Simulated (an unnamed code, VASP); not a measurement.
# LaSi (Cmcm): VASP beside the unnamed code, part 2 of 2

Wanted: the spread between two codes on one cell, functional and k mesh. The cell is taken from a series of runs on this material, whose earlier steps may have relaxed, scaled, displaced or heated it; both programs get it as it stands.

VASP 6.6.1 and the unnamed code.

So far: The starting structure; VASP: relaxation of cell and atoms, PBE.

### 3. The unnamed code: relaxation of cell and atoms, PBE

Level of this step: the unnamed code beside VASP: Kohn-Sham DFT, plane waves, PBE (unnamed code).

The unnamed code runs on its default PAW (the set named soft_2) files.

The same cell, functional, mesh and smearing now go to the unnamed code.

input.yaml

```yaml
crystal:
  lattice:
    - [2.3024592, -6.7257935, 0.0]
    - [2.3024592, 6.7257935, 0.0]
    - [0.0, 0.0, 6.6460338]
  atoms:
    - { symbol: La, position: [0.27498456, 0.72501544, 0.25] }
    - { symbol: La, position: [0.72501544, 0.27498456, 0.75] }
    - { symbol: La, position: [0.55148316, 0.44851684, 0.25] }
    - { symbol: La, position: [0.44851684, 0.55148316, 0.75] }
    - { symbol: Si, position: [0.09131635, 0.90868365, 0.93612731] }
    - { symbol: Si, position: [0.90868365, 0.09131635, 0.06387269] }
    - { symbol: Si, position: [0.90868365, 0.09131635, 0.43612731] }
    - { symbol: Si, position: [0.09131635, 0.90868365, 0.56387269] }
basis:
  ecutwfc: 420
  xc_grid: 2
hamiltonian:
  xc: pbe
kpoints:
  mp_grid: { grid: [9, 9, 6] }
scf:
  occupations: { method: fermi_dirac, width: 0.05 }
  max_iter: 150
output:
  forces: true
  stress: true
relax:
  f_tol: 0.01
  max_steps: 60
  cell: {}
checkpoint:
  write: "../pbe.run"
  compress: false
  write_wavefunctions: false
  write_every: 100000
```

Run with:

```sh
dft run input.yaml --threads 1 --pin off --max-ram 2355MiB --backend cpu --events-out ev --progress --plain --runs-dir out
```

Numbers of over 12 decimals in the logs are rounded to 6 here.

The program printed:

```text
Engine: dft, aarch64-unknown-linux-gnu
Pseudopotentials: kind: paw
Pseudopotential: La, paw, valence charge 11, recommended cutoff 420 eV (normal), La.paw
Pseudopotential: Si, paw, valence charge 4, recommended cutoff 420 eV (normal), Si.paw
Functional definition: PBE
  parameter kappa = 0.804
  parameter beta = 0.066725
  exchange = pbe_x(kappa = kappa, mu = beta*pi^2/3)
  correlation = pbe_c(beta = beta)
Crystal: 8 atoms, lattice volume = 205.839 Å³
Basis set: ecut = 420 eV, 4031 PW (Γ), exchange–correlation on 96×96×90 points (8 copies of the dense FFT grid, shifted against one another)
Bands: 38, of which v1, the nominal top of the filled ones, is band 30 counted from 1 (29 counted from 0)
Symmetry: 8 space group operations
Space group: Cmcm (ITA 63), of the structure as read, at distance tolerance 5.9e-5 Å
k-points: 100 of 486
Non-local potential: La, projectors of the file, l = 0: 3, l = 1: 2, l = 2: 2, l = 3: 3
Non-local potential: Si, projectors of the file, l = 0: 2, l = 1: 2, l = 2: 2
PAW form: soft (Blöchl's): semilocal exchange-correlation on the pseudo side does not see the compensation charge
PAW one-centre angular grid: La, 590 points (default); XC on 64 Gauss nodes
PAW one-centre angular grid: Si, 110 points (default); XC on 64 Gauss nodes
Initial density: superposition of atomic densities (neutral atoms: chi_scale 0, normalization atom), corrected by the library's trained network
Initial wavefunctions: pseudopotential atomic-orbital guess
Functional: x = pbe(κ = 0.804, μ = 0.219515), c = pbe(β = 0.066725)
SCF iter   1: F=—  HF=-27549.655805 eV  |F-HF|=—  |Δ(HF+E_count)|=         —  Δρ=3.09e-3  dr2=7.24e-2  ethr=1.77e-3  ⟨swp⟩=7.5  Hψ=20326  notcnv=0
preconditioner: auto → Kerker (q_TF=auto, 2.222 Å⁻¹)  [metal: Δε(μ)=0.003 eV  Ē_g=10.420 eV  σ=0.050 eV  W_gap=0.02  n_scr=44 (ndim 8)  ℏωp=18.7 eV  f_vac=0.000  D(μ)=6.35/eV (n_scr^D=44)]
SCF iter   2: F=—  HF=-27549.647004 eV  |F-HF|=—  |Δ(HF+E_count)|=   8.80e-3  Δρ=1.71e-3  dr2=1.60e-2  ethr=1.21e-4  ⟨swp⟩=4.7  Hψ=7363  notcnv=0  defer=3
SCF iter   3: F=—  HF=-27549.646143 eV  |F-HF|=—  |Δ(HF+E_count)|=   8.61e-4  Δρ=3.92e-4  dr2=8.81e-4  ethr=2.66e-5  ⟨swp⟩=3.0  Hψ=6383  notcnv=0  defer=4
SCF iter   4: F=—  HF=-27549.646105 eV  |F-HF|=—  |Δ(HF+E_count)|=   3.78e-5  Δρ=1.02e-4  dr2=3.68e-5  ethr=1.47e-6  ⟨swp⟩=2.1  Hψ=6054  notcnv=0  defer=3
SCF iter   5: F=—  HF=-27549.646075 eV  |F-HF|=—  |Δ(HF+E_count)|=   3.03e-5  Δρ=2.20e-5  dr2=1.56e-6  ethr=6.13e-8  ⟨swp⟩=2.4  Hψ=6121  notcnv=0  defer=3
SCF iter   6: F=-27549.646075 eV  HF=-27549.646075 eV  |F-HF|=9.88e-9  |Δ(HF+E_count)|=   7.73e-8  Δρ=5.22e-6  dr2=6.05e-8  ethr=1.67e-10  ⟨swp⟩=3.7  Hψ=16754  notcnv=0
SCF 1 converged in 6 iterations: F = -27549.646075 eV  dr2 = 6.05e-8
  greatest PAW one-centre occupation: 0.972 electrons in one spin orbital (limit 2), on the La atom at site 3 (counted from 0), in its partial waves of l = 0
relax step   1: F+E_penalty+E_count = -27549.64607493 eV  Δ(F+E_penalty+E_count) = +0.000e0 eV  max|allowed force component| = 8.114e-2 eV/Å  Δτ_max = 0.0000 Å  P = -0.309 GPa  Ω = 205.839 Å³  (6 SCF iters, dr2 threshold 1.00e-7 eV, accepted)
[...]
relax step   2: F+E_penalty+E_count = -27549.64739662 eV  Δ(F+E_penalty+E_count) = -1.322e-3 eV  max|allowed force component| = 3.083e-2 eV/Å  Δτ_max = 0.0084 Å  P = +0.365 GPa  Ω = 203.888 Å³  energy of the carried Pulay correction = +1.367e-4 eV  (4 SCF iters, dr2 threshold 7.66e-7 eV, accepted)
[...]
relax step   3: F+E_penalty+E_count = -27549.64917160 eV  Δ(F+E_penalty+E_count) = -1.775e-3 eV  max|allowed force component| = 1.283e-2 eV/Å  Δτ_max = 0.0036 Å  P = +0.008 GPa  Ω = 204.849 Å³  energy of the carried Pulay correction = +6.921e-5 eV  (4 SCF iters, dr2 threshold 7.15e-7 eV, accepted)
[...]
relax step   4: F+E_penalty+E_count = -27549.64924722 eV  Δ(F+E_penalty+E_count) = -7.561e-5 eV  max|allowed force component| = 5.090e-3 eV/Å  Δτ_max = 0.0013 Å  P = -0.005 GPa  Ω = 204.874 Å³  energy of the carried Pulay correction = +6.740e-5 eV  (5 SCF iters, dr2 threshold 1.03e-8 eV, accepted)
[...]
relax step   5: F+E_penalty+E_count = -27549.64918113 eV  Δ(F+E_penalty+E_count) = +6.609e-5 eV  max|allowed force component| = 5.094e-3 eV/Å  Δτ_max = 0.0000 Å  P = -0.005 GPa  Ω = 204.874 Å³  stress off target by 1.27e-2 GPa  SCF on the basis re-selected at this cell (its energy is not comparable with the rows above)  (4 SCF iters)
basis re-selected at this cell: Δ(F+E_penalty+E_count) = +6.609e-5 eV, ΔP = -0.000 GPa vs the last step (what re-selecting the basis moved, of the pressure what is left beyond the Pulay correction that the steps carried, after the strain that the cell walked since its last selection, with what the two solves' SCF thresholds leave and, on support functions, any second-order correction that the steps lacked; it is no m [...]
SCF converged after 4 iterations
Free energy (F): -27549.649181 eV
Harris-Foulkes:  -27549.649181 eV  (|F-HF|=3.64e-12)
Internal energy: -27549.597067 eV  (E = F + TS)
E sigma→0 (E₀):  -27549.623124 eV
Entropy (-TS):   -0.052115 eV (-6.514 meV/atom)
Fermi energy:    10.665053 eV
--- Per-component energies (eV) ---
  E_band       = -102.445225
  E_kinetic    = 931.394319
  E_local      = -1361.490775  (includes V_loc(G=0)·N_el)
  E_nonlocal   = 482.514440
  E_hartree    = 443.912104
  E_xc         = -780.541712
  E_vxc        = -780.548619  (∫ρ·V_xc dr)
  E_paw        = -23714.968833  (= ΣΔE_a)
  E_vpaw       = -262.138826  (= ΣTr[D̂ρ^β])
  E_aug_tail   = 0.000025  (compensation charges beyond the density's cutoff)
  E_ewald      = -3550.416634
  E_smearing   = -0.052115  (= −TS)
  E_closure    = 0.000000  (closes the sum)
  Σ components = -27549.649181   (vs F -27549.649181, Δ=0.00e0)
--- Forces (eV/Å), atoms counted from 1 ---
  atom   1  La     0.00000000     0.00034804     0.00000000
  atom   2  La     0.00000000    -0.00034804     0.00000000
  atom   3  La     0.00000000    -0.00033409     0.00000000
  atom   4  La     0.00000000     0.00033409     0.00000000
  atom   5  Si     0.00000000     0.00409157     0.00509432
  atom   6  Si    -0.00000000    -0.00409157    -0.00509432
  atom   7  Si    -0.00000000    -0.00409157     0.00509432
  atom   8  Si     0.00000000     0.00409157    -0.00509432
  max |Σ_I F_I| component: 1.39e-17 eV/Å
--- Stress (GPa, compression-positive) ---
       -0.001649       0.000000       0.000000
        0.000000      -0.012729       0.000000
        0.000000       0.000000      -0.001783
  P = ⅓ Tr σ = -0.0054 GPa (-0.054 kbar)
--- Relaxed structure (4 steps of the walk, 4 accepted, 1 SCFs on fresh bases) ---
  F+E_penalty+E_count = -27549.64918113 eV   max|allowed force component| = 5.094e-3 eV/Å   (the final SCF, on the basis selected at the relaxed cell)
  cell:  # Å, volume = 204.8745 Å³
    - [2.294225, -6.713476, 0.0]
    - [2.294225, 6.713476, 0.0]
    - [0.0, 0.0, 6.650808]
  atoms:
    - { symbol: La, position: [0.275420, 0.724580, 0.250000] }
    - { symbol: La, position: [0.724580, 0.275420, 0.750000] }
    - { symbol: La, position: [0.551831, 0.448169, 0.250000] }
    - { symbol: La, position: [0.448169, 0.551831, 0.750000] }
    - { symbol: Si, position: [0.091228, 0.908772, 0.937221] }
    - { symbol: Si, position: [0.908772, 0.091228, 0.062779] }
    - { symbol: Si, position: [0.908772, 0.091228, 0.437221] }
    - { symbol: Si, position: [0.091228, 0.908772, 0.562779] }
```

It took 3.3 min on 1 thread of Arm Neoverse V2, shared host; peak memory 0.84 GiB.

### 4. Differences

Known differences besides the potentials themselves: the cutoff is 420 eV in the unnamed code and 500 eV in VASP; the unnamed code adds a Pulay correction to the stress that steers its cell, VASP none. Total energies have different zeros and are not compared.

Both answers:

| quantity | unnamed code | VASP | difference |
| --- | --- | --- | --- |
| volume (Å³) | 204.87 | 204.62 | +0.12 % |
| edge a after relaxation, in the typed setting (Å) | 7.095 | 7.094 | +0.01 % |
| edge c after relaxation, in the typed setting (Å) | 6.651 | 6.647 | +0.05 % |

### 5. Results

| Property | Result |
| --- | --- |
| difference in volume (relaxation of cell and atoms, PBE) | 0.12 % |

**Reading.** The difference in volume is 0.12 % (relaxation of cell and atoms, PBE), within the 1.2 % picked in this series as the mark of a large difference, as far as the stopping tolerances let one tell. Such differences can come from data sets, numerical settings and the points named under the comparisons, not from the functional's error against experiment.

[Lines on the potential files, build, host, timing and source positions are cut from VASP's logs without a mark.]

[Logs are printed without paths, hosts, clocks, repeated set-up lines and the standing remarks that a program may print on its own settings, such as how far it seeks lower states.]

[Hosts, paths, dates, database ids (printed as entryN), source tags and the programs' standing remarks are cut or masked in the printed files.]

[VASP runs that did not converge can be left out without a line of their own.]
